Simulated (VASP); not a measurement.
# TiMoC2 (R-3m) in VASP: single point with PBEsol

Aim: the single point of TiMoC2 with PBEsol.

All numbers are computed with VASP 6.6.1; they aren't measurements. Logs are shortened: lines on timing, memory, paths and dates and some standing lists are left out, and cuts for length are marked.

## Step 1: The cell of the first run

Symmetry: R-3m, No. 166, trigonal system. Conventional cell: a = 3.038 Å, b = 3.038 Å, c = 16.345 Å, α = 90.00°, β = 90.00°, γ = 120.00°. Around Ti (site symmetry -3m) lie 6 C at 2.42 Å. Mo (site symmetry -3m) has 6 C at 2.04 Å as nearest neighbours. C (site symmetry 3m) has 3 Mo at 2.04 Å as nearest neighbours.

The cell comes from a database or a generator and needn't be the stable form of this composition.

## Step 2: Single point, PBEsol (Zr replaced by Ti, lengths x 0.981, strained and moved within the space group)

File INCAR:

```
  PREC = Accurate
  ENCUT = 520
  EDIFF = 1E-6
  ISMEAR = 0
  SIGMA = 0.1
  LREAL = False
  LASPH = True
  NELM = 100
  ALGO = Fast
  ISIF = 2
  LWAVE = False
  LCHARG = False
  GGA = PS
  NBANDS = 25
```

File KPOINTS:

```
Automatic mesh
0
Gamma
  18 18 18
```

File POSCAR:

```
TiMoC2
1.0
    1.5190915953      0.8770479414      5.4483730081
   -1.5190915953      0.8770479414      5.4483730081
    0.0000000000     -1.7540958829      5.4483730081
Ti Mo C
1 1 2
Direct
    0.5000000000      0.5000000000      0.5000000000
    0.0000000000      0.0000000000      0.0000000000
    0.2691036689      0.2691036689      0.2691036689
    0.7308963311      0.7308963311      0.7308963311
```

Potentials or basis: VASP PAW PBE potentials, release 64 (Ti_sv, Mo_sv, C).

Started as:

```sh
$ cat potpaw_PBE.64/Ti_sv/POTCAR potpaw_PBE.64/Mo_sv/POTCAR potpaw_PBE.64/C/POTCAR > POTCAR
$ mpirun -np 1 vasp_std > vasp.out
```

OUTCAR:

```text
PREC = Accurate
   ENCUT = 520
   EDIFF = 1E-6
   ISMEAR = 0
   LREAL = False
   LASPH = True
   NELM = 100
   ISIF = 2
   GGA = PS

 ion  position               nearest neighbor table
   1  0.500  0.500  0.500-   3 2.42   4 2.42   3 2.42   3 2.42   4 2.42   4 2.42
   2  0.000  0.000  0.000-   4 2.04   3 2.04   4 2.04   4 2.04   3 2.04   3 2.04
   3  0.269  0.269  0.269-   2 2.04   2 2.04   2 2.04   1 2.42   1 2.42   1 2.42
   4  0.731  0.731  0.731-   2 2.04   2 2.04   2 2.04   1 2.42   1 2.42   1 2.42

  LATTYP: Found a trigonal (rhomboedric) cell.
 ALAT       =     5.7237767952
 COS(alpha) =     0.8591254512

  Lattice vectors:

 A1 = (   1.5190915953,   0.8770479414,   5.4483730081)
 A2 = (  -1.5190915953,   0.8770479414,   5.4483730081)
 A3 = (   0.0000000000,  -1.7540958829,   5.4483730081)

Analysis of symmetry for initial positions (statically):
=====================================================================
 Subroutine PRICEL returns:
 Original cell was already a primitive cell.

 Routine SETGRP: Setting up the symmetry group for a
 trigonal (rhombohedral) supercell.

 Subroutine GETGRP returns: Found 12 space group operations
 (whereof 12 operations were pure point group operations)
 out of a pool of 12 trial point group operations.

The static configuration has the point symmetry D_3d.

Analysis of symmetry for dynamics (positions and initial velocities):
=====================================================================
 Subroutine PRICEL returns:
 Original cell was already a primitive cell.

 Routine SETGRP: Setting up the symmetry group for a
 trigonal (rhombohedral) supercell.

 Subroutine GETGRP returns: Found 12 space group operations
 (whereof 12 operations were pure point group operations)
 out of a pool of 12 trial point group operations.

The dynamic configuration has the point symmetry D_3d.

 Subroutine INISYM returns: Found 12 space group operations
 (whereof 12 operations are pure point group operations),
 and found     1 'primitive' translations

----------------------------------------------------------------------------------------

                                     Primitive cell

  volume of cell :      43.5537

  direct lattice vectors                    reciprocal lattice vectors
     1.519091595  0.877047941  5.448373008     0.329144076  0.190031421  0.061180344
    -1.519091595  0.877047941  5.448373008    -0.329144076  0.190031421  0.061180344
     0.000000000 -1.754095883  5.448373008     0.000000000 -0.380062842  0.061180344

  length of vectors
     5.723776795  5.723776795  5.723776795     0.384955580  0.384955580  0.384955580

  position of ions in fractional coordinates (direct lattice)
     0.500000000  0.500000000  0.500000000
     0.000000000  0.000000000  0.000000000
     0.269103669  0.269103669  0.269103669
     0.730896331  0.730896331  0.730896331

  ion indices of the primitive-cell ions
   primitive index   ion index
                 1           1
                 2           2
                 3           3
                 4           4

----------------------------------------------------------------------------------------

 KPOINTS: Automatic mesh

Automatic generation of k-mesh.
 Grid dimensions read from file:
 generate k-points for:   18   18   18

 Generating k-lattice:

  Cartesian coordinates                     Fractional coordinates (reciprocal lattice)
     0.018285782  0.010557301  0.003398908     0.055555556 -0.000000000  0.000000000
    -0.018285782  0.010557301  0.003398908    -0.000000000  0.055555556  0.000000000
     0.000000000 -0.021114602  0.003398908    -0.000000000 -0.000000000  0.055555556

  Length of vectors
     0.021386421  0.021386421  0.021386421

  Shift w.r.t. Gamma in fractional coordinates (k-lattice)
     0.000000000  0.000000000  0.000000000

 Subroutine IBZKPT returns following result:
 ===========================================

 Found    580 irreducible k-points:

 Following reciprocal coordinates:
            Coordinates               Weight
  0.000000  0.000000  0.000000      1.000000
  0.055556  0.000000  0.000000      6.000000
  0.111111  0.000000  0.000000      6.000000
  0.166667 -0.000000  0.000000      6.000000
  0.222222  0.000000  0.000000      6.000000
  0.277778 -0.000000 -0.000000      6.000000
[... 16 lines left out ...]
 -0.277778  0.055556  0.000000     12.000000
 -0.222222  0.055556 -0.000000     12.000000
 [... further k-points ...]
   k-points           NKPTS =    580   k-points in BZ     NKDIM =    580   number of bands    NBANDS=     25
   number of dos      NEDOS =    301   number of ions     NIONS =      4
   total plane-waves  NPLWV = 110592
   dimension x,y,z NGX =    48 NGY =   48 NGZ =   48
   dimension x,y,z NGXF=    96 NGYF=   96 NGZF=   96
   ions per type =               1   1   2
   NGX,Y,Z   is equivalent  to a cutoff of  13.94, 13.94, 13.94 a.u.
   NGXF,Y,Z  is equivalent  to a cutoff of  27.88, 27.88, 27.88 a.u.
 SYSTEM =  unknown system
   PREC   = accura    normal or accurate (medium, high low for compatibility)
   ISTART =      0    job   : 0-new  1-cont  2-samecut
   ICHARG =      2    charge: 1-file 2-atom 10-const
   ISPIN  =      1    spin polarized calculation?
   LNONCOLLINEAR =      F non collinear calculations
   LSORBIT =      F    spin-orbit coupling
   LASPH  =      T    aspherical Exc in radial PAW
   ENCUT  =  520.0 eV  38.22 Ry    6.18 a.u.  10.64 10.64 10.64*2*pi/ulx,y,z
   NELM   =    100;   NELMIN=  2; NELMDL= -5     # of ELM steps
   EDIFF  = 0.1E-05   stopping-criterion for ELM
   LREAL  =      F    real-space projection
   EDIFFG = 0.1E-04   stopping-criterion for IOM
   NSW    =      0    number of steps for IOM
   IBRION =     -1    ionic relax: 0-MD 1-quasi-New 2-CG
   NFREE  =      0    steps in history (QN), initial steepest desc. (CG)
   ISIF   =      2    stress and relaxation
   ISYM   =      2    0-nonsym 1-usesym 2-fastsym
   POTIM  = 0.5000    time-step for ionic-motion
   TEBEG  =    0.0;   TEEND  =   0.0 temperature during run
   PSTRESS=    0.0 pullay stress
   NELECT =      34.0000    total number of electrons
   NUPDOWN=      -1.0000    fix difference up-down
   EMIN   =  10.00;   EMAX   =-10.00  energy-range for DOS
   EFERMI =   0.00;   METHOD = LEGACY
   ISMEAR =     0;   SIGMA  =   0.10  broadening in eV -4-tet -1-fermi 0-gaus
   EFERMI_NEDOS =   21; number of points for ismear=-14 and -15
   IALGO  =     68    algorithm
   IMIX   =      4    mixing-type and parameters
     AMIX     =   0.40;   BMIX     =  1.00
     AMIX_MAG =   1.60;   BMIX_MAG =  1.00
  volume/ion in A,a.u.               =      10.89        73.48
  Fermi-wavevector in a.u.,A,eV,Ry     =   1.507391  2.848557 30.915547  2.272229
  Thomas-Fermi vector in A             =   2.617983
   LORBIT       =      0    0 simple, 1 ext, 2 COOP (PROOUT), +10 PAW based schemes
   GGA     = PS    functional components
   LHFCALC =     F    Hartree Fock is set to
   AEXX    =    0.0000 exact exchange contribution
   IVDW    =     0    specifies the selected vdW correction
   LEPSILON=     F    determine dielectric tensor
   LRPA    =     F    only Hartree local field effects (RPA)
 non-spin polarized calculation
 RMM-DIIS sequential band-by-band and
 Gauss-broadening in eV      SIGMA  =   0.10
  energy-cutoff  :      520.00
  volume of cell :       43.55
 maximum number of plane-waves:      1194
 NGX is ok and might be reduce to    48
   NGX = 21   NGY = 21   NGZ = 21

 number of electron      34.0000002 magnetization

 Free energy of the ion-electron system (eV)
  ---------------------------------------------------
  ext. energy  EPLUGINS =         0.00000000
  ---------------------------------------------------
  free energy    TOTEN  =       -39.36046467 eV

  energy without entropy =      -39.35393116  energy(sigma->0) =      -39.35719792

 E-fermi :  10.7454     XC(G=0): -12.9075

 val. band max:       10.7439621348   @ k =   0.5000   0.5000   0.5000
 cond. band min:      10.7493956952   @ k =   0.3333   0.2222   0.0000
 fundamental gap:      0.0054335604
 Fermi energy:        10.7453631978

 k-point     1 :       0.0000    0.0000    0.0000
  band No.  band energies     occupation
      1     -51.1772      2.00000
      2     -46.6684      2.00000
      3     -25.3291      2.00000
      4     -25.1666      2.00000
      5     -25.1666      2.00000
      6     -23.0733      2.00000
[... 17 lines left out ...]
     24      13.4213      0.00000
     25      17.9800      0.00000

 k-point     2 :       0.0556    0.0000    0.0000
  band No.  band energies     occupation
      1     -51.1749      2.00000
      2     -46.6669      2.00000
      3     -25.3252      2.00000
      4     -25.1880      2.00000
      5     -25.1714      2.00000
      6     -23.0720      2.00000
[... 17 lines left out ...]
     24      13.3881      0.00000
     25      18.0405      0.00000

 k-point     3 :       0.1111    0.0000    0.0000
  band No.  band energies     occupation
      1     -51.1683      2.00000
      2     -46.6627      2.00000
      3     -25.3138      2.00000
      4     -25.2494      2.00000
      5     -25.1851      2.00000
      6     -23.0682      2.00000
[... 17 lines left out ...]
     24      13.3126      0.00000
     25      17.7645      0.00000

 k-point     4 :       0.1667   -0.0000    0.0000
  band No.  band energies     occupation
      1     -51.1581      2.00000
      2     -46.6562      2.00000
      3     -25.3426      2.00000
      4     -25.2960      2.00000
      5     -25.2060      2.00000
      6     -23.0624      2.00000
[... 17 lines left out ...]
     24      13.4785      0.00000
     25      16.8883      0.00000
[... 477 lines left out ...]
 k-point    22 :      -0.3333    0.0556   -0.0000
  band No.  band energies     occupation
      1     -51.1133      2.00000
      2     -46.6279      2.00000
      3     -25.7255      2.00000
      4     -25.3067      2.00000
      5     -25.2191      2.00000
      6     -23.0713      2.00000
[... 17 lines left out ...]
     24      14.2670      0.00000
     25      16.5102      0.00000

 k-point    23 :      -0.2778    0.0556    0.0000
  band No.  band energies     occupation
      1     -51.1248      2.00000
      2     -46.6351      2.00000
      3     -25.6293      2.00000
      4     -25.2820      2.00000
      5     -25.2389      2.00000
      6     -23.0429      2.00000
[... 17 lines left out ...]
     24      14.1656      0.00000
     25      16.3911      0.00000

 k-point    24 :      -0.2222    0.0556   -0.0000
  band No.  band energies     occupation
      1     -51.1378      2.00000
      2     -46.6433      2.00000
      3     -25.5183      2.00000
      4     -25.2622      2.00000
      5     -25.2529      2.00000
      6     -23.0502      2.00000
[... 17 lines left out ...]
     24      14.1801      0.00000
     25      16.3533      0.00000

 [... further k-points ...]

------------------------ aborting loop because EDIFF is reached ----------------------------------------

  FORCE on cell =-STRESS in cart. coord.  units (eV):
  Direction    XX          YY          ZZ          XY          YZ          ZX
  --------------------------------------------------------------------------------------
  -------------------------------------------------------------------------------------
  Total        2.3346643      2.3346643     -6.1566999      0.0000000      0.0000000      0.0000000
  in kB       85.8834839     85.8834839   -226.4817371      0.0000000      0.0000000      0.0000000
  external PRESSURE =     -18.2382565 kB  Pullay stress =       0.0000000 kB

 VOLUME and BASIS-vectors are now :
 -----------------------------------------------------------------------------
  energy-cutoff  :      520.00
  volume of cell :       43.55
      direct lattice vectors                 reciprocal lattice vectors
     1.519091595  0.877047941  5.448373008     0.329144076  0.190031421  0.061180344
    -1.519091595  0.877047941  5.448373008    -0.329144076  0.190031421  0.061180344
     0.000000000 -1.754095883  5.448373008     0.000000000 -0.380062842  0.061180344

 POSITION                                       TOTAL-FORCE (eV/Angst)
 -----------------------------------------------------------------------------------
      0.00000     -0.00000      8.17256         0.000000     -0.000000      0.000000
      0.00000      0.00000      0.00000        -0.000000      0.000000      0.000000
      0.00000     -0.00000      4.39853        -0.000000      0.000000     -5.037650
      0.00000     -0.00000     11.94659        -0.000000     -0.000000      5.037650
 -----------------------------------------------------------------------------------
    total drift:                                0.000000      0.000000     -0.000000

  FREE ENERGIE OF THE ION-ELECTRON SYSTEM (eV)
  ---------------------------------------------------
  free  energy   TOTEN  =       -39.3604646735 eV

  energy  without entropy=      -39.3539311588  energy(sigma->0) =      -39.35719792
```

It took 42 min on 1 thread of Intel Xeon 6975P-C (Granite Rapids), shared host; peak memory 0.85 GiB.

Results:

| Item | Value |
| --- | --- |
| Free energy | -39.3605 eV |
| Pressure | -1.8 GPa |
| Largest force | 5.038 eV/Å |
| Band gap on the k mesh | none (metal or under the smearing width) |

Forces in eV/Å, atoms in the order of the input:
```
Ti   0.000  0.000  0.000
Mo   0.000  0.000  0.000
C    0.000  0.000 -5.038
C    0.000  0.000  5.038
```

Stress tensor (GPa, compression positive):
```
  8.59   0.00   0.00
  0.00   8.59   0.00
  0.00   0.00 -22.65
```

Caveat: the PAW data sets were made with another functional, which shifts forces and pressure a little.
